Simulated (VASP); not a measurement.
# RbSr3 (Pm-3m) in VASP: single point with r2SCAN

Aim: the single point of RbSr3 with r2SCAN.

Program: VASP 6.6.1. These are calculated values, not measurements. Logs are shortened: lines on timing, memory, paths and dates and some standing lists are left out, and cuts for length are marked.

## Step 1: The cell of the first run

Symmetry: Pm-3m, No. 221, cubic system. The conventional cell has a = 6.247 Å, b = 6.247 Å, c = 6.247 Å, α = 90.00°, β = 90.00°, γ = 90.00°. Rb (site symmetry m-3m) has 12 Sr at 4.42 Å within 5.8 Å. Sr (site symmetry 4/mmm) has 4 Rb at 4.42 Å and 8 Sr at 4.42 Å within 5.8 Å.

## Step 2: Single point, r2SCAN

POSCAR reads:

```
RbSr3
1.0
    6.2473850000      0.0000000000      0.0000000000
    0.0000000000      6.2473850000      0.0000000000
    0.0000000000      0.0000000000      6.2473850000
Rb Sr
1 3
Direct
    0.0000000000      0.0000000000      0.0000000000
    0.0000000000      0.5000000000      0.5000000000
    0.5000000000      0.0000000000      0.5000000000
    0.5000000000      0.5000000000      0.0000000000
```

INCAR.step1 reads:

```
  PREC = Accurate
  ENCUT = 550
  ISMEAR = -1
  SIGMA = 0.1
  LREAL = False
  LASPH = True
  NELM = 120
  NBANDS = 28
  GGA = PE
  ALGO = Normal
  EDIFF = 1E-5
  LWAVE = True
  LCHARG = False
  GGA_COMPAT = False
```

INCAR.step2 reads:

```
  PREC = Accurate
  ENCUT = 550
  EDIFF = 1E-6
  ISMEAR = -1
  SIGMA = 0.1
  LREAL = False
  LASPH = True
  NELM = 120
  ALGO = Normal
  ISIF = 2
  LWAVE = False
  LCHARG = False
  METAGGA = R2SCAN
  LMIXTAU = True
  NBANDS = 28
  ISTART = 1
  GGA_COMPAT = False
```

KPOINTS reads:

```
Automatic mesh
0
Gamma
  4 4 4
```

Potentials or basis: VASP PAW PBE potentials, release 64 (Rb_sv, Sr_sv).

Command:

```bash
$ cat potpaw_PBE.64/Rb_sv/POTCAR potpaw_PBE.64/Sr_sv/POTCAR > POTCAR
$ cp INCAR.step1 INCAR
$ mpirun -np 1 vasp_std > vasp.out
$ cp INCAR.step2 INCAR
$ mpirun -np 1 vasp_std > vasp.out
```

OUTCAR:

```text
PREC = Accurate
   ENCUT = 550
   EDIFF = 1E-6
   ISMEAR = -1
   LREAL = False
   LASPH = True
   NELM = 120
   ISIF = 2
   METAGGA = R2SCAN
   ISTART = 1

 ion  position               nearest neighbor table
   1  0.000  0.000  0.000-   2 4.42   3 4.42   4 4.42   2 4.42   3 4.42   2 4.42   4 4.42   2 4.42
                             3 4.42   4 4.42   3 4.42   4 4.42
   2  0.000  0.500  0.500-   1 4.42   3 4.42   4 4.42   1 4.42   4 4.42   1 4.42   3 4.42   1 4.42
                             3 4.42   4 4.42   4 4.42   3 4.42
   3  0.500  0.000  0.500-   1 4.42   2 4.42   4 4.42   1 4.42   4 4.42   2 4.42   4 4.42   4 4.42
                             1 4.42   2 4.42   1 4.42   2 4.42
   4  0.500  0.500  0.000-   1 4.42   2 4.42   3 4.42   2 4.42   3 4.42   1 4.42   3 4.42   3 4.42
                             1 4.42   2 4.42   2 4.42   1 4.42

  LATTYP: Found a simple cubic cell.
 ALAT       =     6.2473850000

  Lattice vectors:

 A1 = (   6.2473850000,   0.0000000000,   0.0000000000)
 A2 = (   0.0000000000,   6.2473850000,   0.0000000000)
 A3 = (   0.0000000000,   0.0000000000,   6.2473850000)

Analysis of symmetry for initial positions (statically):
=====================================================================
 Subroutine PRICEL returns:
 Original cell was already a primitive cell.

 Routine SETGRP: Setting up the symmetry group for a
 simple cubic supercell.

 Subroutine GETGRP returns: Found 48 space group operations
 (whereof 48 operations were pure point group operations)
 out of a pool of 48 trial point group operations.

The static configuration has the point symmetry O_h .

Analysis of symmetry for dynamics (positions and initial velocities):
=====================================================================
 Subroutine PRICEL returns:
 Original cell was already a primitive cell.

 Routine SETGRP: Setting up the symmetry group for a
 simple cubic supercell.

 Subroutine GETGRP returns: Found 48 space group operations
 (whereof 48 operations were pure point group operations)
 out of a pool of 48 trial point group operations.

The dynamic configuration has the point symmetry O_h .

 Subroutine INISYM returns: Found 48 space group operations
 (whereof 48 operations are pure point group operations),
 and found     1 'primitive' translations

----------------------------------------------------------------------------------------

                                     Primitive cell

  volume of cell :     243.8343

  direct lattice vectors                    reciprocal lattice vectors
     6.247385000  0.000000000  0.000000000     0.160066972  0.000000000  0.000000000
     0.000000000  6.247385000  0.000000000     0.000000000  0.160066972  0.000000000
     0.000000000  0.000000000  6.247385000     0.000000000  0.000000000  0.160066972

  length of vectors
     6.247385000  6.247385000  6.247385000     0.160066972  0.160066972  0.160066972

  position of ions in fractional coordinates (direct lattice)
     0.000000000  0.000000000  0.000000000
     0.000000000  0.500000000  0.500000000
     0.500000000  0.000000000  0.500000000
     0.500000000  0.500000000  0.000000000

  ion indices of the primitive-cell ions
   primitive index   ion index
                 1           1
                 2           2
                 3           3
                 4           4

----------------------------------------------------------------------------------------

 KPOINTS: Automatic mesh

Automatic generation of k-mesh.
 Grid dimensions read from file:
 generate k-points for:    4    4    4

 Generating k-lattice:

  Cartesian coordinates                     Fractional coordinates (reciprocal lattice)
     0.040016743  0.000000000  0.000000000     0.250000000  0.000000000  0.000000000
     0.000000000  0.040016743  0.000000000     0.000000000  0.250000000  0.000000000
     0.000000000  0.000000000  0.040016743     0.000000000  0.000000000  0.250000000

  Length of vectors
     0.040016743  0.040016743  0.040016743

  Shift w.r.t. Gamma in fractional coordinates (k-lattice)
     0.000000000  0.000000000  0.000000000

 Subroutine IBZKPT returns following result:
 ===========================================

 Found     10 irreducible k-points:

 Following reciprocal coordinates:
            Coordinates               Weight
  0.000000  0.000000  0.000000      1.000000
  0.250000  0.000000  0.000000      6.000000
  0.500000  0.000000  0.000000      3.000000
  0.250000  0.250000  0.000000     12.000000
  0.500000  0.250000  0.000000     12.000000
  0.500000  0.500000  0.000000      3.000000
  0.250000  0.250000  0.250000      8.000000
  0.500000  0.250000  0.250000     12.000000
  0.500000  0.500000  0.250000      6.000000
  0.500000  0.500000  0.500000      1.000000
   k-points           NKPTS =     10   k-points in BZ     NKDIM =     10   number of bands    NBANDS=     28
   number of dos      NEDOS =    301   number of ions     NIONS =      4
   total plane-waves  NPLWV = 110592
   dimension x,y,z NGX =    48 NGY =   48 NGZ =   48
   dimension x,y,z NGXF=    96 NGYF=   96 NGZF=   96
   ions per type =               1   3
   NGX,Y,Z   is equivalent  to a cutoff of  12.77, 12.77, 12.77 a.u.
   NGXF,Y,Z  is equivalent  to a cutoff of  25.55, 25.55, 25.55 a.u.
 SYSTEM =  unknown system
   PREC   = accura    normal or accurate (medium, high low for compatibility)
   ISTART =      1    job   : 0-new  1-cont  2-samecut
   ICHARG =      0    charge: 1-file 2-atom 10-const
   ISPIN  =      1    spin polarized calculation?
   LNONCOLLINEAR =      F non collinear calculations
   LSORBIT =      F    spin-orbit coupling
   LASPH  =      T    aspherical Exc in radial PAW
   ENCUT  =  550.0 eV  40.42 Ry    6.36 a.u.  11.95 11.95 11.95*2*pi/ulx,y,z
   NELM   =    120;   NELMIN=  2; NELMDL=  0     # of ELM steps
   EDIFF  = 0.1E-05   stopping-criterion for ELM
   LREAL  =      F    real-space projection
   EDIFFG = 0.1E-04   stopping-criterion for IOM
   NSW    =      0    number of steps for IOM
   IBRION =     -1    ionic relax: 0-MD 1-quasi-New 2-CG
   NFREE  =      0    steps in history (QN), initial steepest desc. (CG)
   ISIF   =      2    stress and relaxation
   ISYM   =      2    0-nonsym 1-usesym 2-fastsym
   POTIM  = 0.5000    time-step for ionic-motion
   TEBEG  =    0.0;   TEEND  =   0.0 temperature during run
   PSTRESS=    0.0 pullay stress
   NELECT =      39.0000    total number of electrons
   NUPDOWN=      -1.0000    fix difference up-down
   EMIN   =  10.00;   EMAX   =-10.00  energy-range for DOS
   EFERMI =   0.00;   METHOD = LEGACY
   ISMEAR =    -1;   SIGMA  =   0.10  broadening in eV -4-tet -1-fermi 0-gaus
   EFERMI_NEDOS =   21; number of points for ismear=-14 and -15
   IALGO  =     38    algorithm
   IMIX   =      4    mixing-type and parameters
     AMIX     =   0.40;   BMIX     =  1.00
     AMIX_MAG =   1.60;   BMIX_MAG =  1.00
  volume/ion in A,a.u.               =      60.96       411.37
  Fermi-wavevector in a.u.,A,eV,Ry     =   0.888651  1.679308 10.744539  0.789701
  Thomas-Fermi vector in A             =   2.010109
   LORBIT       =      0    0 simple, 1 ext, 2 COOP (PROOUT), +10 PAW based schemes
   METAGGA = R2SCAN    functional components
   LHFCALC =     F    Hartree Fock is set to
   AEXX    =    0.0000 exact exchange contribution
   IVDW    =     0    specifies the selected vdW correction
   LEPSILON=     F    determine dielectric tensor
   LRPA    =     F    only Hartree local field effects (RPA)
 non-spin polarized calculation
  energy-cutoff  :      550.00
  volume of cell :      243.83
 maximum number of plane-waves:      7184
 NGX is ok and might be reduce to    48
   NGX = 23   NGY = 23   NGZ = 23

 number of electron      39.0000001 magnetization

 Free energy of the ion-electron system (eV)
  ---------------------------------------------------
  ext. energy  EPLUGINS =         0.00000000
  ---------------------------------------------------
  free energy    TOTEN  =       -58.69631563 eV

  energy without entropy =      -58.53548779  energy(sigma->0) =      -58.61590171

 E-fermi :   1.1742     XC(G=0):  -7.3259

 val. band max:        1.1503109993   @ k =   0.2500   0.0000   0.0000
 cond. band min:       1.1917915363   @ k =   0.5000   0.2500   0.0000
 fundamental gap:      0.0414805370
 Fermi energy:         1.1742042857

 k-point     1 :       0.0000    0.0000    0.0000
  band No.  band energies     occupation
      1     -37.2107      2.00000
      2     -37.2014      2.00000
      3     -37.2014      2.00000
      4     -27.9628      2.00000
      5     -18.5945      2.00000
      6     -18.5945      2.00000
[... 20 lines left out ...]
     27       4.0597      0.00000
     28       4.0597      0.00000

 k-point     2 :       0.2500    0.0000    0.0000
  band No.  band energies     occupation
      1     -37.2095      2.00000
      2     -37.2026      2.00000
      3     -37.2014      2.00000
      4     -27.9628      2.00000
      5     -18.5874      2.00000
      6     -18.5874      2.00000
[... 20 lines left out ...]
     27       3.6356      0.00000
     28       4.1732      0.00000

 k-point     3 :       0.5000    0.0000    0.0000
  band No.  band energies     occupation
      1     -37.2076      2.00000
      2     -37.2045      2.00000
      3     -37.2014      2.00000
      4     -27.9628      2.00000
      5     -18.5771      2.00000
      6     -18.5771      2.00000
[... 20 lines left out ...]
     27       3.4102      0.00000
     28       3.4783      0.00000

 k-point     4 :       0.2500    0.2500    0.0000
  band No.  band energies     occupation
      1     -37.2085      2.00000
      2     -37.2029      2.00000
      3     -37.2021      2.00000
      4     -27.9628      2.00000
      5     -18.5923      2.00000
      6     -18.5803      2.00000
[... 144 lines left out ...]
     27       3.4224      0.00000
     28       3.8047      0.00000

 k-point     9 :       0.5000    0.5000    0.2500
  band No.  band energies     occupation
      1     -37.2045      2.00000
      2     -37.2045      2.00000
      3     -37.2045      2.00000
      4     -27.9627      2.00000
      5     -18.6028      2.00000
      6     -18.5908      2.00000
[... 20 lines left out ...]
     27       3.4772      0.00000
     28       3.6354      0.00000

 k-point    10 :       0.5000    0.5000    0.5000
  band No.  band energies     occupation
      1     -37.2045      2.00000
      2     -37.2045      2.00000
      3     -37.2045      2.00000
      4     -27.9627      2.00000
      5     -18.6030      2.00000
      6     -18.6030      2.00000
[... 20 lines left out ...]
     27       3.4249      0.00000
     28       3.8573      0.00000

------------------------ aborting loop because EDIFF is reached ----------------------------------------

  FORCE on cell =-STRESS in cart. coord.  units (eV):
  Direction    XX          YY          ZZ          XY          YZ          ZX
  --------------------------------------------------------------------------------------
  -------------------------------------------------------------------------------------
  Total        0.5426378      0.5426378      0.5426378      0.0000000     -0.0000000      0.0000000
  in kB        3.5655441      3.5655441      3.5655441      0.0000000     -0.0000000      0.0000000
  external PRESSURE =       3.5655441 kB  Pullay stress =       0.0000000 kB

 VOLUME and BASIS-vectors are now :
 -----------------------------------------------------------------------------
  energy-cutoff  :      550.00
  volume of cell :      243.83
      direct lattice vectors                 reciprocal lattice vectors
     6.247385000  0.000000000  0.000000000     0.160066972  0.000000000  0.000000000
     0.000000000  6.247385000  0.000000000     0.000000000  0.160066972  0.000000000
     0.000000000  0.000000000  6.247385000     0.000000000  0.000000000  0.160066972

 POSITION                                       TOTAL-FORCE (eV/Angst)
 -----------------------------------------------------------------------------------
      0.00000      0.00000      0.00000         0.000000      0.000000      0.000000
      0.00000      3.12369      3.12369         0.000000      0.000000      0.000000
      3.12369      0.00000      3.12369         0.000000      0.000000      0.000000
      3.12369      3.12369      0.00000         0.000000      0.000000      0.000000
 -----------------------------------------------------------------------------------
    total drift:                                0.000000     -0.000000     -0.000000

  FREE ENERGIE OF THE ION-ELECTRON SYSTEM (eV)
  ---------------------------------------------------
  free  energy   TOTEN  =       -58.6963156318 eV

  energy  without entropy=      -58.5354877874  energy(sigma->0) =      -58.61590171
```

It took 2.7 min on 1 thread of Intel Xeon Platinum 8375C at 2.90GHz (Ice Lake), shared host; peak memory 0.39 GiB.

Results:

```yaml
Free_energy: -58.6963 eV
Pressure: 0.4 GPa
```

Caveat: the PAW data sets were made with another functional, which shifts forces and pressure a little.
